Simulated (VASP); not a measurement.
# Si8C7 (a cell with a defect): single point with PBEsol

The system is Si8C7 (a cell with a defect).

```
Si C
1.0
     4.35680    0.00000   -4.35680
     0.00000    4.35680   -4.35680
     4.35680    4.35680    0.00000
Si C
8 7
Direct
  0.50000 0.00000 0.00000
  0.50000 0.00000 0.50000
  0.50000 0.50000 0.00000
  0.50000 0.50000 0.50000
  0.00000 0.00000 0.00000
  0.00000 0.00000 0.50000
  0.00000 0.50000 0.00000
  0.00000 0.50000 0.50000
  0.04385 0.20615 0.37500
  0.12500 0.62500 0.12500
  0.12500 0.62500 0.62500
  0.62500 0.12500 0.12500
  0.62500 0.12500 0.62500
  0.62500 0.62500 0.12500
  0.62500 0.62500 0.62500
```

This cell differs from its parent crystal: atoms taken out, atom 9 moved 0.500 of the way to it and -0.500 Å across, host rigid.

```yaml
Program: VASP 6.6.1
Task: single point
Functional: PBEsol
Potentials_or_basis: VASP PAW PBE potentials, release 64 (Si, C)
Cutoff: 520 eV
k_mesh: 6 × 6 × 6
Occupations: gaussian, width 0.05 eV
Spin: no spin polarisation
Dipole_correction: no
Charge: 4
Further_INCAR_settings: LREAL = Auto; ALGO = Normal; EDIFF = 1e-06; NBANDS = 43; NELECT = 56.0
```

```
Largest force : 61.475 eV/Å
```

Forces on the atoms (eV/Å):
```
Si    1.348  -1.301  -0.776
Si    1.301  -1.348  -0.776
Si   -0.045   0.045  -0.361
Si    0.045  -0.045  -0.291
Si   -0.078   0.078   1.291
Si   17.658 -17.658  56.174
Si   -0.469   1.786   0.119
Si   -1.786   0.469   0.119
C   -17.019  17.019 -56.162
C     0.305  -0.305  -1.517
C     1.010  -1.010   0.360
C    -0.348   0.348  -0.407
C    -1.333   1.333   1.363
C    -0.291   0.297   0.432
C    -0.297   0.291   0.432
```

Levels at points of the mesh, in eV from the Fermi level:
| k point | band 25 | band 26 | band 27 | band 28 | band 29 | band 30 | band 31 | band 32 |
| --- | --- | --- | --- | --- | --- | --- | --- | --- |
| (0.00, 0.00, 0.00) | -0.45 | -0.11 | 0.01 | 0.27 | 0.71 | 0.93 | 2.46 | 3.43 |
| (0.50, 0.00, 0.00) | -1.36 | -1.23 | 0.04 | 0.08 | 0.32 | 0.39 | 1.92 | 2.96 |
| (0.00, 0.50, 0.00) | -1.20 | -0.91 | -0.22 | -0.14 | 0.07 | 0.16 | 1.77 | 2.67 |
| (0.00, 0.00, 0.50) | -0.92 | -0.85 | -0.70 | -0.28 | -0.20 | 1.15 | 2.13 | 2.70 |
| (0.50, 0.50, 0.00) | -0.95 | -0.81 | -0.69 | -0.67 | -0.64 | -0.14 | 1.83 | 2.93 |
| (0.00, 0.50, 0.50) | -0.96 | -0.91 | -0.85 | -0.37 | 0.82 | 0.93 | 1.35 | 2.59 |

It took 7.2 min on 1 thread of Intel(R) Xeon(R) 6975P-C (Granite Rapids) (shared host), peak memory 0.47 GiB.

Caveat: the cell carries a net charge on a neutralising background, which shifts energy and pressure; the cell differs from its parent crystal (atoms taken out, atom 9 moved 0.500 of the way to it and -0.500 Å across, host rigid); the cell is charged against a uniform background, so pressure and absolute levels hang on convention; atoms lie so close that the PAW spheres overlap strongly, which falsifies energies and pressures; the PAW data sets were made with another functional, which shifts forces and pressure a little.
